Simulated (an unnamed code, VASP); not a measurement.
# Cross-check of SrAs2Pd2 between VASP and the unnamed code

Wanted: the spread between two codes on one cell, functional and k mesh. The cell is taken from a series of runs on this material, whose earlier steps may have relaxed, scaled, displaced or heated it; both programs get it as it stands.

Program: the unnamed code. Level of theory: plane waves, with VASP 6.6.1 beside it; PBEsol. Results are calculated unless marked as measured.

**1. Starting point**

The structure is tetragonal, space group I4/mmm (No. 139). Conventional cell: a = 4.356 Å, b = 4.356 Å, c = 10.201 Å, α = 90.00°, β = 90.00°, γ = 90.00°. Sr has 10 As at 3.33 to 3.83 Å and 8 Pd at 3.35 Å nearest. Nearest to As lie 4 Pd at 2.53 Å and 1 As at 2.53 Å and 5 Sr at 3.33 to 3.83 Å. Pd has 4 As at 2.53 Å and 4 Pd at 3.08 Å and 4 Sr at 3.35 Å nearest. Farther neighbours are not listed.

**2. The unnamed code: relaxation of cell and atoms, PBEsol**

The unnamed code runs on its PAW soft_1 files.

The relaxed volume is the usual yardstick between codes: in a stiff, nearly cubic crystal its relative difference is about their pressure difference at one cell divided by the bulk modulus.

input.yaml

```yaml
crystal:
  lattice:
    - [-2.1778268276, 2.1778268276, 5.1003923893]
    - [2.1778268276, -2.1778268276, 5.1003923893]
    - [2.1778268276, 2.1778268276, -5.1003923893]
  atoms:
    - { symbol: Sr, position: [0.0, 0.0, 0.0] }
    - { symbol: As, position: [0.6242174583, 0.6242174583, 0.0] }
    - { symbol: As, position: [0.3757825417, 0.3757825417, 0.0] }
    - { symbol: Pd, position: [0.75, 0.25, 0.5] }
    - { symbol: Pd, position: [0.25, 0.75, 0.5] }
kpoints:
  mp_grid: { grid: [10, 10, 10] }
hamiltonian:
  xc: pbesol
  pseudopotentials: { kind: paw, paw: { folder: soft_1 }, xc_functional: pbe }
scf:
  occupations: { method: methfessel_paxton, width: 0.2 }
output:
  forces: true
  stress: true
  eigenvalues: true
relax:
  adjacent_minimum: "off"
  f_tol: 0.001
  max_steps: 60
  cell: { stress_tol: 0.01 }
```

Started as:

```
dft run input.yaml --threads 8 --pin off --max-ram 20480MiB --backend cpu --events-out ev --progress --plain --runs-dir out
```

Numbers of over 12 decimals in the logs are rounded to 6 here.

The log of the run:

```text
Engine: dft, x86_64-unknown-linux-gnu
Pseudopotentials: kind: paw
Pseudopotential: Sr, paw, valence charge 10, recommended cutoff 420 eV (normal), soft_1/Sr.paw
Pseudopotential: As, paw, valence charge 15, recommended cutoff 420 eV (normal), soft_1/As.paw
Pseudopotential: Pd, paw, valence charge 18, recommended cutoff 420 eV (normal), soft_1/Pd.paw
Functional definition: PBEsol
  exchange = pbesol_x
  correlation = pbesol_c
Crystal: 5 atoms, lattice volume = 96.763 Å³
Basis set: ecut = 420 eV, 1905 PW (Γ), exchange–correlation on 80×80×80 points (8 copies of the dense FFT grid, shifted against one another)
Bands: 46, of which v1, the nominal top of the filled ones, is band 38 counted from 1 (37 counted from 0)
Symmetry: 16 space group operations
Space group: I4/mmm (ITA 139), of the structure as read, at distance tolerance 4.6e-5 Å
k-points: 102 of 1000
Non-local potential: Sr, projectors of the file, l = 0: 3, l = 1: 2, l = 2: 2
Non-local potential: As, projectors of the file, l = 0: 2, l = 1: 2, l = 2: 3, l = 3: 1
Non-local potential: Pd, projectors of the file, l = 0: 2, l = 1: 2, l = 2: 2, l = 3: 1
PAW form: soft (Blöchl's): semilocal exchange-correlation on the pseudo side does not see the compensation charge
PAW frozen core: Sr, regenerated for the run's functional, and the local potential with it (the file was generated under x = pbe(κ = 0.804, μ = 0.219515), c = pbe(β = 0.066725))
PAW frozen core: As, regenerated for the run's functional, and the local potential with it (the file was generated under x = pbe(κ = 0.804, μ = 0.219515), c = pbe(β = 0.066725))
PAW frozen core: Pd, regenerated for the run's functional, and the local potential with it (the file was generated under x = pbe(κ = 0.804, μ = 0.219515), c = pbe(β = 0.066725))
PAW one-centre angular grid: Sr, 110 points (default); XC on 64 Gauss nodes
PAW one-centre angular grid: As, 590 points (default); XC on 64 Gauss nodes
PAW one-centre angular grid: Pd, 590 points (default); XC on 64 Gauss nodes
Initial density: superposition of atomic densities (chi_scale 0.1, normalization cell, long waves kept (reshape's long-wave potential 0.00 eV rms))
Initial wavefunctions: pseudopotential atomic-orbital guess
Functional: x = pbesol(κ = 0.804, μ = 0.123457), c = pbesol(β = 0.046)
SCF iter   1: F=—  HF=-26951.437727 eV  |F-HF|=—  |Δ(HF+E_count)|=         —  Δρ=2.77e-1  dr2=1.50e2  ethr=3.10e-3  ⟨swp⟩=8.6  Hψ=22805  notcnv=0
preconditioner: auto → Kerker (q_TF=auto, 2.621 Å⁻¹)  [metal: Δε(μ)=0.016 eV  Ē_g=9.014 eV  σ=0.200 eV  W_gap=0.07  n_scr=32 (ndim 8)  ℏωp=23.3 eV  f_vac=0.000  D(μ)=5.16/eV (n_scr^D=36)]
SCF iter   2: F=—  HF=-26939.247175 eV  |F-HF|=—  |Δ(HF+E_count)|=    1.22e1  S|Δr|=    0.00e0  Δρ=1.04e-1  dr2=2.39e1  ethr=3.10e-3  ⟨swp⟩=3.6  Hψ=10781  notcnv=0  defer=100
SCF iter   3: F=—  HF=-26936.410034 eV  |F-HF|=—  |Δ(HF+E_count)|=    2.84e0  S|Δr|=    0.00e0  Δρ=3.53e-2  dr2=3.68e0  ethr=3.10e-3  ⟨swp⟩=3.0  Hψ=7694  notcnv=0  defer=165
SCF iter   4: F=—  HF=-26935.771134 eV  |F-HF|=—  |Δ(HF+E_count)|=   6.39e-1  S|Δr|=    0.00e0  Δρ=9.89e-3  dr2=3.34e-1  ethr=3.10e-3  ⟨swp⟩=3.0  Hψ=6344  notcnv=0  defer=182
SCF iter   5: F=—  HF=-26935.709596 eV  |F-HF|=—  |Δ(HF+E_count)|=   6.15e-2  S|Δr|=    0.00e0  Δρ=3.53e-3  dr2=4.14e-2  ethr=4.40e-4  ⟨swp⟩=2.5  Hψ=7653  notcnv=0  defer=180
SCF iter   6: F=—  HF=-26935.695403 eV  |F-HF|=—  |Δ(HF+E_count)|=   1.42e-2  S|Δr|=    0.00e0  Δρ=1.73e-3  dr2=9.43e-3  ethr=5.45e-5  ⟨swp⟩=2.0  Hψ=7502  notcnv=0  defer=180
SCF iter   7: F=—  HF=-26935.693179 eV  |F-HF|=—  |Δ(HF+E_count)|=   2.22e-3  S|Δr|=    0.00e0  Δρ=6.96e-4  dr2=8.73e-4  ethr=1.24e-5  ⟨swp⟩=2.1  Hψ=5791  notcnv=0  defer=180
SCF iter   8: F=—  HF=-26935.692991 eV  |F-HF|=—  |Δ(HF+E_count)|=   1.88e-4  S|Δr|=    0.00e0  Δρ=1.64e-4  dr2=5.75e-5  ethr=1.15e-6  ⟨swp⟩=2.0  Hψ=6566  notcnv=0  defer=180
SCF iter   9: F=—  HF=-26935.692976 eV  |F-HF|=—  |Δ(HF+E_count)|=   1.55e-5  S|Δr|=    0.00e0  Δρ=3.94e-5  dr2=1.59e-6  ethr=7.56e-8  ⟨swp⟩=2.0  Hψ=6811  notcnv=0  defer=194
SCF iter  10: F=—  HF=-26935.692976 eV  |F-HF|=—  |Δ(HF+E_count)|=   9.55e-8  S|Δr|=    0.00e0  Δρ=9.90e-6  dr2=1.24e-7  ethr=2.10e-9  ⟨swp⟩=2.0  Hψ=6175  notcnv=0  defer=194
SCF iter  11: F=-26935.692976 eV  HF=-26935.692976 eV  |F-HF|=2.40e-9  |Δ(HF+E_count)|=   2.67e-9  S|Δr|=    0.00e0  Δρ=3.47e-6  dr2=8.39e-9  ethr=1.32e-10  ⟨swp⟩=13.9  Hψ=24708  notcnv=0
SCF 1 converged in 11 iterations: F = -26935.692976 eV  dr2 = 8.39e-9
  greatest PAW one-centre occupation: 0.999 electrons in one spin orbital (limit 2), on the As atom at site 2 (counted from 0), in its partial waves of l = 2
[...]
SCF iter   5: F=-26935.693029 eV  HF=-26935.693029 eV  |F-HF|=6.37e-10  |Δ(HF+E_count)|=   1.38e-9  S|Δr|=    0.00e0  Δρ=7.69e-7  dr2=9.99e-10  ethr=4.72e-12  ⟨swp⟩=4.9  Hψ=16456  notcnv=0
SCF 3 converged in 5 iterations: F = -26935.693029 eV  dr2 = 9.99e-10
relax step   3: F+E_penalty+E_count = -26935.69302856 eV  Δ(F+E_penalty+E_count) = -7.210e-6 eV  max|allowed force component| = 1.127e-3 eV/Å  Δτ_max = 0.0003 Å  P = -0.004 GPa  Ω = 96.863 Å³  energy of the carried Pulay correction = -1.924e-5 eV  (5 SCF iters, dr2 threshold 3.58e-9 eV, accepted)
[...]
relax step   4: F+E_penalty+E_count = -26935.69302925 eV  Δ(F+E_penalty+E_count) = -6.940e-7 eV  max|allowed force component| = 7.992e-5 eV/Å  Δτ_max = 0.0001 Å  P = -0.000 GPa  Ω = 96.860 Å³  energy of the carried Pulay correction = -1.868e-5 eV  (5 SCF iters, dr2 threshold 7.94e-11 eV, accepted)
[...]
relax step   5: F+E_penalty+E_count = -26935.69304689 eV  Δ(F+E_penalty+E_count) = -1.764e-5 eV  max|allowed force component| = 7.512e-5 eV/Å  Δτ_max = 0.0000 Å  P = -0.000 GPa  Ω = 96.860 Å³  stress off target by 1.11e-3 GPa  SCF on the basis re-selected at this cell (its energy is not comparable with the rows above)  (9 SCF iters)
basis re-selected at this cell: Δ(F+E_penalty+E_count) = -1.764e-5 eV, ΔP = -0.000 GPa vs the last step (what re-selecting the basis moved, of the pressure what is left beyond the Pulay correction that the steps carried, after the strain that the cell walked since its last selection, with what the two solves' SCF thresholds leave and, on support functions, any second-order correction that the steps lacked; it is no m [...]
SCF converged after 9 iterations
Stability not checked: this state was not tested for a lower state beside it, because cold or Methfessel-Paxton smearing, or corrected tetrahedra, fill the levels in a way that the test cannot read (fill_not_monotonic; see scf.lower_state_search)
Free energy (F): -26935.693047 eV
Harris-Foulkes:  -26935.693047 eV  (|F-HF|=3.64e-12)
Internal energy: -26935.694626 eV  (E = F + TS)
E sigma→0 (E₀):  -26935.693442 eV
Entropy (-TS):   0.001579 eV (0.316 meV/atom)
Fermi energy:    13.778396 eV
--- Per-component energies (eV) ---
  E_band       = -923.454959
  E_kinetic    = 1331.131461
  E_local      = -9755.389865  (includes V_loc(G=0)·N_el)
  E_nonlocal   = 198.147005
  E_hartree    = 4543.603436
  E_xc         = -591.864456
  E_vxc        = -656.155818  (∫ρ·V_xc dr)
  E_paw        = -14076.152755  (= ΣΔE_a)
  E_vpaw       = -1128.395008  (= ΣTr[D̂ρ^β])
  E_aug_tail   = 0.000418  (compensation charges beyond the density's cutoff)
  E_ewald      = -8587.842128
  E_core_change = 2.672259  (= ΣΔE_core)
  E_smearing   = 0.001579  (= −TS)
  E_closure    = 0.000000  (closes the sum)
  Σ components = -26935.693047   (vs F -26935.693047, Δ=0.00e0)
--- Forces (eV/Å), atoms counted from 1 ---
  atom   1  Sr    -0.00000000     0.00000000    -0.00000000
  atom   2  As    -0.00000000    -0.00000000     0.00007512
  atom   3  As    -0.00000000    -0.00000000    -0.00007512
  atom   4  Pd    -0.00000000     0.00000000     0.00000000
  atom   5  Pd    -0.00000000     0.00000000     0.00000000
  max |Σ_I F_I| component: 5.90e-17 eV/Å
--- Stress (GPa, compression-positive) ---
        0.000446      -0.000000      -0.000000
       -0.000000       0.000446      -0.000000
        0.000000      -0.000000      -0.001107
  P = ⅓ Tr σ = -0.0001 GPa (-0.001 kbar)
--- Band table (eV; the first three rows and the last of 102) ---
  k-point 0: bands = [... 34 lower, 12.2774, 12.2774, 12.4212, 14.3571, 14.3571, 14.4889, 15.7774, 17.7232, ... 4 higher]
  k-point 1: bands = [... 34 lower, 11.6408, 12.2048, 12.8173, 13.6212, 13.9410, 15.5246, 16.2224, 17.6801, ... 4 higher]
  k-point 2: bands = [... 34 lower, 11.1912, 11.9871, 12.9710, 13.0508, 13.4832, 16.7322, 16.8921, 17.5335, ... 4 higher]
  k-point 101: bands = [... 34 lower, 12.2306, 12.4211, 13.6813, 14.4227, 15.1308, 15.8743, 16.2320, 16.2320, ... 4 higher]
--- Relaxed structure (4 steps of the walk, 4 accepted, 1 SCFs on fresh bases) ---
  F+E_penalty+E_count = -26935.69304689 eV   max|allowed force component| = 7.512e-5 eV/Å   (the final SCF, on the basis selected at the relaxed cell)
  cell:  # Å, volume = 96.8600 Å³
    - [-2.177557, 2.177557, 5.106759]
    - [2.177557, -2.177557, 5.106759]
    - [2.177557, 2.177557, -5.106759]
  atoms:
    - { symbol: Sr, position: [0, 0, 0] }
    - { symbol: As, position: [0.624323, 0.624323, 0] }
    - { symbol: As, position: [0.375677, 0.375677, 0] }
    - { symbol: Pd, position: [0.750000, 0.250000, 0.500000] }
    - { symbol: Pd, position: [0.250000, 0.750000, 0.500000] }
```

Wall time 9.9 s (8 threads of Intel Xeon 6975P-C (Granite Rapids), shared host); peak memory 0.85 GiB.

The column dr2 measures how far the density is from self-consistency, as an energy; F and HF (Harris–Foulkes) agree once it is small.

(Part 1 of 2 ends here.)

[Lines on the potential files, build, host, timing and source positions are cut from VASP's logs without a mark.]

[Logs are printed without paths, hosts, clocks, repeated set-up lines and the standing remarks that a program may print on its own settings, such as how far it seeks lower states.]

[Hosts, paths, dates, database ids (printed as entryN), source tags and the programs' standing remarks are cut or masked in the printed files.]

[VASP runs that did not converge can be left out without a line of their own.]
